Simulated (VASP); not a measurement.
# LuBRh3 (Pm-3m) in VASP: a series of runs

The runs below take LuBRh3 through single point, with PBEsol.

Everything below comes from runs of VASP 6.6.1. Logs are shortened: lines on timing, memory, paths and dates and some standing lists are left out, and cuts for length are marked.

## 1. The cell of the first run

It takes space group Pm-3m (No. 221, cubic). The conventional cell has a = 4.120 Å, b = 4.120 Å, c = 4.120 Å, α = 90.00°, β = 90.00°, γ = 90.00°. Lu (site symmetry m-3m) has 12 Rh at 2.91 Å and 8 B at 3.57 Å within 3.8 Å. B (site symmetry m-3m) has 6 Rh at 2.06 Å within 2.7 Å. Within 2.7 Å of Rh (site symmetry 4/mmm) lie 2 B at 2.06 Å.

## 2. Single point, PBEsol

INCAR reads:

```
ALGO = Normal
EDIFF = 1E-6
ENCUT = 600
GGA = PS
GGA_COMPAT = F
ISIF = 2
ISMEAR = 0
LASPH = T
LCHARG = T
LELF = T
LREAL = F
LVHAR = T
LWAVE = F
NBANDS = 44
NELM = 120
PREC = Accurate
SIGMA = 0.5
```

KPOINTS reads:

```
k-points
0
Gamma
  6 6 6
```

POSCAR reads:

```
LuBRh3
1.0
    4.1200000000      0.0000000000      0.0000000000
    0.0000000000      4.1200000000      0.0000000000
    0.0000000000      0.0000000000      4.1200000000
Lu B Rh
1 1 3
Direct
    0.0000000000      0.0000000000      0.0000000000
    0.5000000000      0.5000000000      0.5000000000
    0.0000000000      0.5000000000      0.5000000000
    0.5000000000      0.0000000000      0.5000000000
    0.5000000000      0.5000000000      0.0000000000
```

Potentials or basis: VASP PAW PBE potentials, release 64 (Lu, B, Rh_pv).

Command:

```bash
$ cat potpaw_PBE.64/Lu/POTCAR potpaw_PBE.64/B/POTCAR potpaw_PBE.64/Rh_pv/POTCAR > POTCAR
$ mpirun -np 1 vasp_std > vasp.out
```

OUTCAR:

```text
EDIFF = 1E-6
   ENCUT = 600
   GGA = PS
   ISIF = 2
   ISMEAR = 0
   LASPH = T
   LREAL = F
   NELM = 120
   PREC = Accurate

 ion  position               nearest neighbor table
   1  0.000  0.000  0.000-   3 2.91   4 2.91   5 2.91   3 2.91   4 2.91   3 2.91   5 2.91   3 2.91
                             4 2.91   5 2.91   4 2.91   5 2.91
   2  0.500  0.500  0.500-   3 2.06   4 2.06   5 2.06   5 2.06   4 2.06   3 2.06
   3  0.000  0.500  0.500-   2 2.06   2 2.06   4 2.91   5 2.91   1 2.91   5 2.91   1 2.91   4 2.91
                             1 2.91   1 2.91   4 2.91   5 2.91   5 2.91   4 2.91
   4  0.500  0.000  0.500-   2 2.06   2 2.06   3 2.91   5 2.91   1 2.91   5 2.91   1 2.91   3 2.91
                             5 2.91   5 2.91   1 2.91   3 2.91   1 2.91   3 2.91
   5  0.500  0.500  0.000-   2 2.06   2 2.06   3 2.91   4 2.91   1 2.91   3 2.91   4 2.91   1 2.91
                             4 2.91   4 2.91   1 2.91   3 2.91   3 2.91   1 2.91

  LATTYP: Found a simple cubic cell.
 ALAT       =     4.1200000000

  Lattice vectors:

 A1 = (   4.1200000000,   0.0000000000,   0.0000000000)
 A2 = (   0.0000000000,   4.1200000000,   0.0000000000)
 A3 = (   0.0000000000,   0.0000000000,   4.1200000000)

Analysis of symmetry for initial positions (statically):
=====================================================================
 Subroutine PRICEL returns:
 Original cell was already a primitive cell.

 Routine SETGRP: Setting up the symmetry group for a
 simple cubic supercell.

 Subroutine GETGRP returns: Found 48 space group operations
 (whereof 48 operations were pure point group operations)
 out of a pool of 48 trial point group operations.

The static configuration has the point symmetry O_h .

Analysis of symmetry for dynamics (positions and initial velocities):
=====================================================================
 Subroutine PRICEL returns:
 Original cell was already a primitive cell.

 Routine SETGRP: Setting up the symmetry group for a
 simple cubic supercell.

 Subroutine GETGRP returns: Found 48 space group operations
 (whereof 48 operations were pure point group operations)
 out of a pool of 48 trial point group operations.

The dynamic configuration has the point symmetry O_h .

 Subroutine INISYM returns: Found 48 space group operations
 (whereof 48 operations are pure point group operations),
 and found     1 'primitive' translations

----------------------------------------------------------------------------------------

                                     Primitive cell

  volume of cell :      69.9345

  direct lattice vectors                    reciprocal lattice vectors
     4.120000000  0.000000000  0.000000000     0.242718447  0.000000000  0.000000000
     0.000000000  4.120000000  0.000000000     0.000000000  0.242718447  0.000000000
     0.000000000  0.000000000  4.120000000     0.000000000  0.000000000  0.242718447

  length of vectors
     4.120000000  4.120000000  4.120000000     0.242718447  0.242718447  0.242718447

  position of ions in fractional coordinates (direct lattice)
     0.000000000  0.000000000  0.000000000
     0.500000000  0.500000000  0.500000000
     0.000000000  0.500000000  0.500000000
     0.500000000  0.000000000  0.500000000
     0.500000000  0.500000000  0.000000000

  ion indices of the primitive-cell ions
   primitive index   ion index
                 1           1
                 2           2
                 3           3
                 4           4
                 5           5

----------------------------------------------------------------------------------------

 KPOINTS: k-points

Automatic generation of k-mesh.
 Grid dimensions read from file:
 generate k-points for:    6    6    6

 Generating k-lattice:

  Cartesian coordinates                     Fractional coordinates (reciprocal lattice)
     0.040453074  0.000000000  0.000000000     0.166666667  0.000000000  0.000000000
     0.000000000  0.040453074  0.000000000     0.000000000  0.166666667  0.000000000
     0.000000000  0.000000000  0.040453074     0.000000000  0.000000000  0.166666667

  Length of vectors
     0.040453074  0.040453074  0.040453074

  Shift w.r.t. Gamma in fractional coordinates (k-lattice)
     0.000000000  0.000000000  0.000000000

 Subroutine IBZKPT returns following result:
 ===========================================

 Found     20 irreducible k-points:

 Following reciprocal coordinates:
            Coordinates               Weight
  0.000000  0.000000  0.000000      1.000000
  0.166667  0.000000  0.000000      6.000000
  0.333333  0.000000  0.000000      6.000000
  0.500000  0.000000  0.000000      3.000000
  0.166667  0.166667  0.000000     12.000000
  0.333333  0.166667  0.000000     24.000000
[... 12 lines left out ...]
  0.500000  0.500000  0.333333      6.000000
  0.500000  0.500000  0.500000      1.000000
   k-points           NKPTS =     20   k-points in BZ     NKDIM =     20   number of bands    NBANDS=     44
   number of dos      NEDOS =    301   number of ions     NIONS =      5
   total plane-waves  NPLWV =  46656
   dimension x,y,z NGX =    36 NGY =   36 NGZ =   36
   dimension x,y,z NGXF=    72 NGYF=   72 NGZF=   72
   ions per type =               1   1   3
   NGX,Y,Z   is equivalent  to a cutoff of  14.53, 14.53, 14.53 a.u.
   NGXF,Y,Z  is equivalent  to a cutoff of  29.05, 29.05, 29.05 a.u.
 SYSTEM =  unknown system
   PREC   = accura    normal or accurate (medium, high low for compatibility)
   ISTART =      0    job   : 0-new  1-cont  2-samecut
   ICHARG =      2    charge: 1-file 2-atom 10-const
   ISPIN  =      1    spin polarized calculation?
   LNONCOLLINEAR =      F non collinear calculations
   LSORBIT =      F    spin-orbit coupling
   LASPH  =      T    aspherical Exc in radial PAW
   ENCUT  =  600.0 eV  44.10 Ry    6.64 a.u.   8.23  8.23  8.23*2*pi/ulx,y,z
   NELM   =    120;   NELMIN=  2; NELMDL= -5     # of ELM steps
   EDIFF  = 0.1E-05   stopping-criterion for ELM
   LREAL  =      F    real-space projection
   EDIFFG = 0.1E-04   stopping-criterion for IOM
   NSW    =      0    number of steps for IOM
   IBRION =     -1    ionic relax: 0-MD 1-quasi-New 2-CG
   NFREE  =      0    steps in history (QN), initial steepest desc. (CG)
   ISIF   =      2    stress and relaxation
   ISYM   =      2    0-nonsym 1-usesym 2-fastsym
   POTIM  = 0.5000    time-step for ionic-motion
   TEBEG  =    0.0;   TEEND  =   0.0 temperature during run
   PSTRESS=    0.0 pullay stress
   NELECT =      73.0000    total number of electrons
   NUPDOWN=      -1.0000    fix difference up-down
   EMIN   =  10.00;   EMAX   =-10.00  energy-range for DOS
   EFERMI =   0.00;   METHOD = LEGACY
   ISMEAR =     0;   SIGMA  =   0.50  broadening in eV -4-tet -1-fermi 0-gaus
   EFERMI_NEDOS =   21; number of points for ismear=-14 and -15
   IALGO  =     38    algorithm
   IMIX   =      4    mixing-type and parameters
     AMIX     =   0.40;   BMIX     =  1.00
     AMIX_MAG =   1.60;   BMIX_MAG =  1.00
  volume/ion in A,a.u.               =      13.99        94.39
  Fermi-wavevector in a.u.,A,eV,Ry     =   1.660677  3.138225 37.522812  2.757849
  Thomas-Fermi vector in A             =   2.747872
   LORBIT       =      0    0 simple, 1 ext, 2 COOP (PROOUT), +10 PAW based schemes
   GGA     = PS    functional components
   LHFCALC =     F    Hartree Fock is set to
   AEXX    =    0.0000 exact exchange contribution
   IVDW    =     0    specifies the selected vdW correction
   LEPSILON=     F    determine dielectric tensor
   LRPA    =     F    only Hartree local field effects (RPA)
 non-spin polarized calculation
 Gauss-broadening in eV      SIGMA  =   0.50
  energy-cutoff  :      600.00
  volume of cell :       69.93
 maximum number of plane-waves:      2360
 NGX is ok and might be reduce to    36
   NGX = 17   NGY = 17   NGZ = 17

 number of electron      73.0000027 magnetization

 Free energy of the ion-electron system (eV)
  ---------------------------------------------------
  ext. energy  EPLUGINS =         0.00000000
  ---------------------------------------------------
  free energy    TOTEN  =       -40.54818494 eV

  energy without entropy =      -40.24826435  energy(sigma->0) =      -40.39822465

 E-fermi :   8.2103     XC(G=0): -13.3702

 val. band max:        8.1158517679   @ k =   0.1667   0.1667   0.0000
 cond. band min:       8.2361465407   @ k =   0.5000   0.3333   0.3333
 fundamental gap:      0.1202947728
 Fermi energy:         8.2103129364

 k-point     1 :       0.0000    0.0000    0.0000
  band No.  band energies     occupation
      1     -46.9383      2.00000
      2     -38.2883      2.00000
      3     -38.2883      2.00000
      4     -38.2883      2.00000
      5     -37.7609      2.00000
      6     -37.7609      2.00000
[... 36 lines left out ...]
     43      14.8581      0.00000
     44      14.8581      0.00000

 k-point     2 :       0.1667    0.0000    0.0000
  band No.  band energies     occupation
      1     -46.9384      2.00000
      2     -38.2850      2.00000
      3     -38.2850      2.00000
      4     -38.2816      2.00000
      5     -37.7675      2.00000
      6     -37.7624      2.00000
[... 36 lines left out ...]
     43      13.6365      0.00000
     44      15.0532      0.00000

 k-point     3 :       0.3333    0.0000    0.0000
  band No.  band energies     occupation
      1     -46.9385      2.00000
      2     -38.2781      2.00000
      3     -38.2781      2.00000
      4     -38.2675      2.00000
      5     -37.7813      2.00000
      6     -37.7676      2.00000
[... 36 lines left out ...]
     43      12.7752      0.00000
     44      14.6667      0.00000

 k-point     4 :       0.5000    0.0000    0.0000
  band No.  band energies     occupation
      1     -46.9385      2.00000
      2     -38.2747      2.00000
      3     -38.2747      2.00000
      4     -38.2602      2.00000
      5     -37.7885      2.00000
      6     -37.7709      2.00000
[... 694 lines left out ...]
     43      14.0686      0.00000
     44      15.0649      0.00000

 k-point    19 :       0.5000    0.5000    0.3333
  band No.  band energies     occupation
      1     -46.9366      2.00000
      2     -38.4557      2.00000
      3     -38.1702      2.00000
      4     -38.1505      2.00000
      5     -37.8692      2.00000
      6     -37.8569      2.00000
[... 36 lines left out ...]
     43      14.1173      0.00000
     44      14.7140      0.00000

 k-point    20 :       0.5000    0.5000    0.5000
  band No.  band energies     occupation
      1     -46.9361      2.00000
      2     -38.4743      2.00000
      3     -38.1505      2.00000
      4     -38.1505      2.00000
      5     -37.8701      2.00000
      6     -37.8701      2.00000
[... 36 lines left out ...]
     43      14.4548      0.00000
     44      14.4548      0.00000

------------------------ aborting loop because EDIFF is reached ----------------------------------------

  FORCE on cell =-STRESS in cart. coord.  units (eV):
  Direction    XX          YY          ZZ          XY          YZ          ZX
  --------------------------------------------------------------------------------------
  -------------------------------------------------------------------------------------
  Total        0.3794476      0.3794476      0.3794476      0.0000000      0.0000000     -0.0000000
  in kB        8.6930212      8.6930212      8.6930212      0.0000000      0.0000000     -0.0000000
  external PRESSURE =       8.6930212 kB  Pullay stress =       0.0000000 kB

 VOLUME and BASIS-vectors are now :
 -----------------------------------------------------------------------------
  energy-cutoff  :      600.00
  volume of cell :       69.93
      direct lattice vectors                 reciprocal lattice vectors
     4.120000000  0.000000000  0.000000000     0.242718447  0.000000000  0.000000000
     0.000000000  4.120000000  0.000000000     0.000000000  0.242718447  0.000000000
     0.000000000  0.000000000  4.120000000     0.000000000  0.000000000  0.242718447

 POSITION                                       TOTAL-FORCE (eV/Angst)
 -----------------------------------------------------------------------------------
      0.00000      0.00000      0.00000         0.000000      0.000000      0.000000
      2.06000      2.06000      2.06000         0.000000      0.000000      0.000000
      0.00000      2.06000      2.06000         0.000000      0.000000      0.000000
      2.06000      0.00000      2.06000         0.000000      0.000000      0.000000
      2.06000      2.06000      0.00000         0.000000      0.000000      0.000000
 -----------------------------------------------------------------------------------
    total drift:                                0.000000      0.000000      0.000000

  FREE ENERGIE OF THE ION-ELECTRON SYSTEM (eV)
  ---------------------------------------------------
  free  energy   TOTEN  =       -40.5481849444 eV

  energy  without entropy=      -40.2482643509  energy(sigma->0) =      -40.39822465
```

Wall time 88 s (1 thread of Intel Xeon Platinum 8259CL at 2.50GHz (Skylake/Cascade Lake), shared host); peak memory 0.25 GiB.

What came out:

* Free energy: -40.5482 eV
* Pressure: 0.9 GPa
* Band gap on the k mesh: zero (an odd number of electrons rules out a gap without spin polarisation)

Levels at points of the mesh, in eV from the Fermi level:
```
           k point  band 32  band 33  band 34  band 35  band 36  band 37  band 38  band 39  band 40  band 41
(0.00, 0.00, 0.00)    -1.34    -0.77    -0.77    -0.77     0.29     0.29     0.29     0.29     4.09     4.09
(0.50, 0.00, 0.00)    -1.58    -1.37    -1.21    -1.21    -0.78     0.29     1.99     1.99     3.55     3.99
(0.50, 0.50, 0.00)    -2.32    -2.29    -1.49    -1.23    -0.81    -0.70     1.58     1.58     3.48     3.48
(0.50, 0.50, 0.50)    -1.31    -1.31     0.12     0.12     0.12     1.20     1.20     1.20     2.40     2.40
```

Caveat: so wide a smearing shifts energies and pressures; the PAW data sets were made with another functional, which shifts forces and pressure a little; spin-orbit coupling is left out, which moves the levels of the heavy elements.

(Part 1 of 2 ends here.)
